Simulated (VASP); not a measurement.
# AgSbSeS (P4/mmm) in VASP: notebook

The runs below take AgSbSeS through single point, with PBEsol.

Everything below comes from runs of VASP 6.6.1. Logs are shortened: lines on timing, memory, paths and dates and some standing lists are left out, and cuts for length are marked.

## 1. The cell of the first run

The structure is tetragonal, space group P4/mmm (No. 123). The conventional cell has a = 3.848 Å, b = 3.848 Å, c = 5.715 Å, α = 90.00°, β = 90.00°, γ = 90.00°. Ag (site symmetry 4/mmm) has 4 Se at 2.72 Å and 2 S at 2.86 Å within 3.6 Å. Within 3.6 Å of Sb (site symmetry 4/mmm) lie 4 S at 2.72 Å and 2 Se at 2.86 Å. Within 3.6 Å of Se (site symmetry 4/mmm) lie 4 Ag at 2.72 Å and 2 Sb at 2.86 Å. Within 3.6 Å of S (site symmetry 4/mmm) lie 4 Sb at 2.72 Å and 2 Ag at 2.86 Å.

## 2. Single point, PBEsol (strained)

INCAR reads:

```
PREC     = Accurate       # precision mode
ENCUT    = 520            # plane-wave cutoff, eV
EDIFF    = 1E-6           # SCF threshold, eV
ISMEAR   = 0              # smearing method
SIGMA    = 0.1            # smearing width, eV
LREAL    = F              # projectors in reciprocal space
LASPH    = T              # aspherical terms in the spheres
NELM     = 100            # most SCF steps
ALGO     = Fast           # electronic algorithm
ISIF     = 2              # what is computed and relaxed
LWAVE    = F              # write WAVECAR
LCHARG   = F              # write CHGCAR
GGA      = PS             # functional
NBANDS   = 22             # bands
```

KPOINTS reads:

```
Automatic mesh
0
Gamma
  10 10 8
```

POSCAR reads:

```
AgSbSeS
1.0
    3.8482479449      0.0000000000      0.0000000000
    0.0000000000      3.8482479449      0.0000000000
    0.0000000000      0.0000000000      5.7148946979
Ag Sb Se S
1 1 1 1
Direct
    0.0000000000      0.0000000000      0.0000000000
    0.5000000000      0.5000000000      0.5000000000
    0.5000000000      0.5000000000      0.0000000000
    0.0000000000      0.0000000000      0.5000000000
```

Potentials or basis: VASP PAW PBE potentials, release 64 (Ag, Sb, Se, S).

Launch:

```
> cat potpaw_PBE.64/Ag/POTCAR potpaw_PBE.64/Sb/POTCAR potpaw_PBE.64/Se/POTCAR potpaw_PBE.64/S/POTCAR > POTCAR
> mpirun -np 1 vasp_std > vasp.out
```

OUTCAR:

```text
PREC = Accurate
   ENCUT = 520
   EDIFF = 1E-6
   ISMEAR = 0
   LREAL = F
   LASPH = T
   NELM = 100
   ISIF = 2
   GGA = PS

 ion  position               nearest neighbor table
   1  0.000  0.000  0.000-   3 2.72   3 2.72   3 2.72   3 2.72   4 2.86   4 2.86
   2  0.500  0.500  0.500-   4 2.72   4 2.72   4 2.72   4 2.72   3 2.86   3 2.86
   3  0.500  0.500  0.000-   1 2.72   1 2.72   1 2.72   1 2.72   2 2.86   2 2.86
   4  0.000  0.000  0.500-   2 2.72   2 2.72   2 2.72   2 2.72   1 2.86   1 2.86

  LATTYP: Found a simple tetragonal cell.
 ALAT       =     3.8482479449
 C/A-ratio  =     1.4850640551

  Lattice vectors:

 A1 = (   3.8482479449,   0.0000000000,   0.0000000000)
 A2 = (   0.0000000000,   3.8482479449,   0.0000000000)
 A3 = (   0.0000000000,   0.0000000000,   5.7148946979)

Analysis of symmetry for initial positions (statically):
=====================================================================
 Subroutine PRICEL returns:
 Original cell was already a primitive cell.

 Routine SETGRP: Setting up the symmetry group for a
 simple tetragonal supercell.

 Subroutine GETGRP returns: Found 16 space group operations
 (whereof 16 operations were pure point group operations)
 out of a pool of 16 trial point group operations.

The static configuration has the point symmetry D_4h.

Analysis of symmetry for dynamics (positions and initial velocities):
=====================================================================
 Subroutine PRICEL returns:
 Original cell was already a primitive cell.

 Routine SETGRP: Setting up the symmetry group for a
 simple tetragonal supercell.

 Subroutine GETGRP returns: Found 16 space group operations
 (whereof 16 operations were pure point group operations)
 out of a pool of 16 trial point group operations.

The dynamic configuration has the point symmetry D_4h.

 Subroutine INISYM returns: Found 16 space group operations
 (whereof 16 operations are pure point group operations),
 and found     1 'primitive' translations

----------------------------------------------------------------------------------------

                                     Primitive cell

  volume of cell :      84.6319

  direct lattice vectors                    reciprocal lattice vectors
     3.848247945  0.000000000  0.000000000     0.259858516  0.000000000  0.000000000
     0.000000000  3.848247945  0.000000000     0.000000000  0.259858516  0.000000000
     0.000000000  0.000000000  5.714894698     0.000000000  0.000000000  0.174981352

  length of vectors
     3.848247945  3.848247945  5.714894698     0.259858516  0.259858516  0.174981352

  position of ions in fractional coordinates (direct lattice)
     0.000000000  0.000000000  0.000000000
     0.500000000  0.500000000  0.500000000
     0.500000000  0.500000000  0.000000000
     0.000000000  0.000000000  0.500000000

  ion indices of the primitive-cell ions
   primitive index   ion index
                 1           1
                 2           2
                 3           3
                 4           4

----------------------------------------------------------------------------------------

 KPOINTS: Automatic mesh

Automatic generation of k-mesh.
 Grid dimensions read from file:
 generate k-points for:   10   10    8

 Generating k-lattice:

  Cartesian coordinates                     Fractional coordinates (reciprocal lattice)
     0.025985852  0.000000000  0.000000000     0.100000000  0.000000000  0.000000000
     0.000000000  0.025985852  0.000000000     0.000000000  0.100000000  0.000000000
     0.000000000  0.000000000  0.021872669     0.000000000  0.000000000  0.125000000

  Length of vectors
     0.025985852  0.025985852  0.021872669

  Shift w.r.t. Gamma in fractional coordinates (k-lattice)
     0.000000000  0.000000000  0.000000000

 Subroutine IBZKPT returns following result:
 ===========================================

 Found    105 irreducible k-points:

 Following reciprocal coordinates:
            Coordinates               Weight
  0.000000  0.000000  0.000000      1.000000
  0.100000  0.000000  0.000000      4.000000
  0.200000  0.000000  0.000000      4.000000
  0.300000  0.000000  0.000000      4.000000
  0.400000  0.000000  0.000000      4.000000
  0.500000  0.000000  0.000000      2.000000
[... 16 lines left out ...]
  0.100000  0.000000  0.125000      8.000000
  0.200000  0.000000  0.125000      8.000000
 [... further k-points ...]
   k-points           NKPTS =    105   k-points in BZ     NKDIM =    105   number of bands    NBANDS=     22
   number of dos      NEDOS =    301   number of ions     NIONS =      4
   total plane-waves  NPLWV =  43200
   dimension x,y,z NGX =    30 NGY =   30 NGZ =   48
   dimension x,y,z NGXF=    60 NGYF=   60 NGZF=   96
   ions per type =               1   1   1   1
   NGX,Y,Z   is equivalent  to a cutoff of  12.96, 12.96, 13.96 a.u.
   NGXF,Y,Z  is equivalent  to a cutoff of  25.92, 25.92, 27.93 a.u.
 SYSTEM =  unknown system
   PREC   = accura    normal or accurate (medium, high low for compatibility)
   ISTART =      0    job   : 0-new  1-cont  2-samecut
   ICHARG =      2    charge: 1-file 2-atom 10-const
   ISPIN  =      1    spin polarized calculation?
   LNONCOLLINEAR =      F non collinear calculations
   LSORBIT =      F    spin-orbit coupling
   LASPH  =      T    aspherical Exc in radial PAW
   ENCUT  =  520.0 eV  38.22 Ry    6.18 a.u.   7.16  7.16 10.63*2*pi/ulx,y,z
   NELM   =    100;   NELMIN=  2; NELMDL= -5     # of ELM steps
   EDIFF  = 0.1E-05   stopping-criterion for ELM
   LREAL  =      F    real-space projection
   EDIFFG = 0.1E-04   stopping-criterion for IOM
   NSW    =      0    number of steps for IOM
   IBRION =     -1    ionic relax: 0-MD 1-quasi-New 2-CG
   NFREE  =      0    steps in history (QN), initial steepest desc. (CG)
   ISIF   =      2    stress and relaxation
   ISYM   =      2    0-nonsym 1-usesym 2-fastsym
   POTIM  = 0.5000    time-step for ionic-motion
   TEBEG  =    0.0;   TEEND  =   0.0 temperature during run
   PSTRESS=    0.0 pullay stress
   NELECT =      28.0000    total number of electrons
   NUPDOWN=      -1.0000    fix difference up-down
   EMIN   =  10.00;   EMAX   =-10.00  energy-range for DOS
   EFERMI =   0.00;   METHOD = LEGACY
   ISMEAR =     0;   SIGMA  =   0.10  broadening in eV -4-tet -1-fermi 0-gaus
   EFERMI_NEDOS =   21; number of points for ismear=-14 and -15
   IALGO  =     68    algorithm
   IMIX   =      4    mixing-type and parameters
     AMIX     =   0.40;   BMIX     =  1.00
     AMIX_MAG =   1.60;   BMIX_MAG =  1.00
  volume/ion in A,a.u.               =      21.16       142.78
  Fermi-wavevector in a.u.,A,eV,Ry     =   1.132268  2.139677 17.443102  1.282032
  Thomas-Fermi vector in A             =   2.268969
   LORBIT       =      0    0 simple, 1 ext, 2 COOP (PROOUT), +10 PAW based schemes
   GGA     = PS    functional components
   LHFCALC =     F    Hartree Fock is set to
   AEXX    =    0.0000 exact exchange contribution
   IVDW    =     0    specifies the selected vdW correction
   LEPSILON=     F    determine dielectric tensor
   LRPA    =     F    only Hartree local field effects (RPA)
 non-spin polarized calculation
 RMM-DIIS sequential band-by-band and
 Gauss-broadening in eV      SIGMA  =   0.10
  energy-cutoff  :      520.00
  volume of cell :       84.63
 maximum number of plane-waves:      2310
 NGX is ok and might be reduce to    30
   NGX = 15   NGY = 15   NGZ = 21

 number of electron      27.9999995 magnetization

 Free energy of the ion-electron system (eV)
  ---------------------------------------------------
  ext. energy  EPLUGINS =         0.00000000
  ---------------------------------------------------
  free energy    TOTEN  =       -16.63700756 eV

  energy without entropy =      -16.63327164  energy(sigma->0) =      -16.63513960

 E-fermi :   6.8623     XC(G=0): -10.6288

 val. band max:        6.8220754597   @ k =   0.4000   0.0000   0.2500
 cond. band min:       6.8893362239   @ k =   0.4000   0.1000   0.5000
 fundamental gap:      0.0672607641
 Fermi energy:         6.8623387181

 k-point     1 :       0.0000    0.0000    0.0000
  band No.  band energies     occupation
      1      -8.1941      2.00000
      2      -6.2816      2.00000
      3      -0.1739      2.00000
      4       0.4854      2.00000
      5       2.2873      2.00000
      6       2.2873      2.00000
[... 14 lines left out ...]
     21      13.8458      0.00000
     22      15.0614      0.00000

 k-point     2 :       0.1000    0.0000    0.0000
  band No.  band energies     occupation
      1      -8.1180      2.00000
      2      -6.2564      2.00000
      3      -0.6225      2.00000
      4       0.5409      2.00000
      5       2.3165      2.00000
      6       2.3937      2.00000
[... 14 lines left out ...]
     21      13.9107      0.00000
     22      15.0777      0.00000

 k-point     3 :       0.2000    0.0000    0.0000
  band No.  band energies     occupation
      1      -7.8952      2.00000
      2      -6.2024      2.00000
      3      -1.4892      2.00000
      4       0.6960      2.00000
      5       2.1709      2.00000
      6       2.1971      2.00000
[... 14 lines left out ...]
     21      14.1059      0.00000
     22      14.9699      0.00000
[... 476 lines left out ...]
 k-point    23 :       0.1000    0.0000    0.1250
  band No.  band energies     occupation
      1      -8.0806      2.00000
      2      -6.3166      2.00000
      3      -0.8227      2.00000
      4       0.8584      2.00000
      5       2.2998      2.00000
      6       2.4033      2.00000
[... 14 lines left out ...]
     21      14.0636      0.00000
     22      14.8030      0.00000

 k-point    24 :       0.2000    0.0000    0.1250
  band No.  band energies     occupation
      1      -7.8586      2.00000
      2      -6.2516      2.00000
      3      -1.6323      2.00000
      4       0.9531      2.00000
      5       2.1832      2.00000
      6       2.2069      2.00000
[... 14 lines left out ...]
     21      14.2347      0.00000
     22      14.4246      0.00000

 [... further k-points ...]

------------------------ aborting loop because EDIFF is reached ----------------------------------------

  FORCE on cell =-STRESS in cart. coord.  units (eV):
  Direction    XX          YY          ZZ          XY          YZ          ZX
  --------------------------------------------------------------------------------------
  -------------------------------------------------------------------------------------
  Total        0.8886228      0.8886228     -0.2301145      0.0000000      0.0000000      0.0000000
  in kB       16.8226236     16.8226236     -4.3563246      0.0000000      0.0000000      0.0000000
  external PRESSURE =       9.7629742 kB  Pullay stress =       0.0000000 kB

 VOLUME and BASIS-vectors are now :
 -----------------------------------------------------------------------------
  energy-cutoff  :      520.00
  volume of cell :       84.63
      direct lattice vectors                 reciprocal lattice vectors
     3.848247945  0.000000000  0.000000000     0.259858516  0.000000000  0.000000000
     0.000000000  3.848247945  0.000000000     0.000000000  0.259858516  0.000000000
     0.000000000  0.000000000  5.714894698     0.000000000  0.000000000  0.174981352

 POSITION                                       TOTAL-FORCE (eV/Angst)
 -----------------------------------------------------------------------------------
      0.00000      0.00000      0.00000         0.000000      0.000000      0.000000
      1.92412      1.92412      2.85745         0.000000      0.000000      0.000000
      1.92412      1.92412      0.00000         0.000000      0.000000      0.000000
      0.00000      0.00000      2.85745         0.000000      0.000000      0.000000
 -----------------------------------------------------------------------------------
    total drift:                               -0.000000      0.000000      0.000000

  FREE ENERGIE OF THE ION-ELECTRON SYSTEM (eV)
  ---------------------------------------------------
  free  energy   TOTEN  =       -16.6370075563 eV

  energy  without entropy=      -16.6332716378  energy(sigma->0) =      -16.63513960
```

Wall time 5.6 min (1 thread of Oxide Virtual Turin-like, shared host); peak memory 0.34 GiB.

What came out:

```yaml
Free_energy: -16.6370 eV
Pressure: 1.0 GPa
Band_gap_on_the_k_mesh: zero (bands 14 and 15 overlap by 0.69 eV)
```

Caveat: the cell differs from its parent crystal (strained); the PAW data sets were made with another functional, which shifts forces and pressure a little; spin-orbit coupling is left out, which moves the levels of the heavy elements.

## 3. Single point, PBEsol (strained)

INCAR, as its differences from that of step 2:

```diff
@@ -7,3 +7,3 @@
 LASPH    = T              # aspherical terms in the spheres
-NELM     = 100            # most SCF steps
+NELM     = 60             # most SCF steps
 ALGO     = Fast           # electronic algorithm
@@ -11,4 +11,6 @@
 LWAVE    = F              # write WAVECAR
-LCHARG   = F              # write CHGCAR
+LCHARG   = T              # write CHGCAR
 GGA      = PS             # functional
+LELF     = T              # ELF
+LVHAR    = T            
 NBANDS   = 22             # bands
```

KPOINTS reads:

```
regular mesh
0
Gamma
  10 10 8
```

POSCAR reads:

```
AgSbSeS
1.0
    4.1639243797      0.0000000000      0.0000000000
    0.0000000000      4.1639243797      0.0000000000
    0.0000000000      0.0000000000      5.5694797368
Ag Sb Se S
1 1 1 1
Direct
    0.0000000000      0.0000000000      0.0000000000
    0.5000000000      0.5000000000      0.5000000000
    0.5000000000      0.5000000000      0.0000000000
    0.0000000000      0.0000000000      0.5000000000
```

Potentials or basis: VASP PAW PBE potentials, release 64 (Ag, Sb, Se, S).

Launch:

```
> cat potpaw_PBE.64/Ag/POTCAR potpaw_PBE.64/Sb/POTCAR potpaw_PBE.64/Se/POTCAR potpaw_PBE.64/S/POTCAR > POTCAR
> mpirun -np 1 vasp_std > vasp.out
```

It took 6.1 min on 1 thread of Oxide Virtual Turin-like, shared host; peak memory 0.37 GiB.

Results (log left out):

```
Free energy            : -16.2876 eV
Pressure               : -6.8 GPa
Band gap on the k mesh : zero (bands 14 and 15 overlap by 0.34 eV)
```

Stress tensor (GPa, compression positive):
```
-8.10  0.00  0.00
 0.00 -8.10  0.00
 0.00  0.00 -4.14
```

Levels at points of the mesh, in eV from the Fermi level:
```csv
k point,band 10,band 11,band 12,band 13,band 14,band 15,band 16,band 17,band 18,band 19
"(0.00, 0.00, 0.00)",-3.25,-3.10,-2.01,-1.21,-1.21,0.84,3.39,3.39,3.62,5.81
"(0.50, 0.00, 0.00)",-2.89,-2.37,-2.36,-1.31,-0.67,-0.20,1.26,4.59,5.09,5.23
"(0.50, 0.50, 0.00)",-3.01,-2.93,-2.65,-2.40,-2.40,1.06,4.15,4.15,4.38,4.38
"(0.00, 0.00, 0.50)",-2.64,-1.93,-1.60,-1.60,-0.93,0.58,2.98,2.98,3.57,3.76
"(0.50, 0.00, 0.50)",-2.10,-1.92,-0.82,-0.16,0.11,0.23,0.31,0.47,3.87,5.27
"(0.50, 0.50, 0.50)",-2.99,-2.99,-2.97,-1.91,-0.50,0.67,3.70,3.70,3.75,6.19
```

Caveat: the cell differs from its parent crystal (strained); the cell stands under tension; semilocal functionals underestimate gaps, and a narrow one can read as zero; the PAW data sets were made with another functional, which shifts forces and pressure a little; spin-orbit coupling is left out, which moves the levels of the heavy elements.

The gap in the log of VASP goes by the Fermi energy; the results here count the filled bands.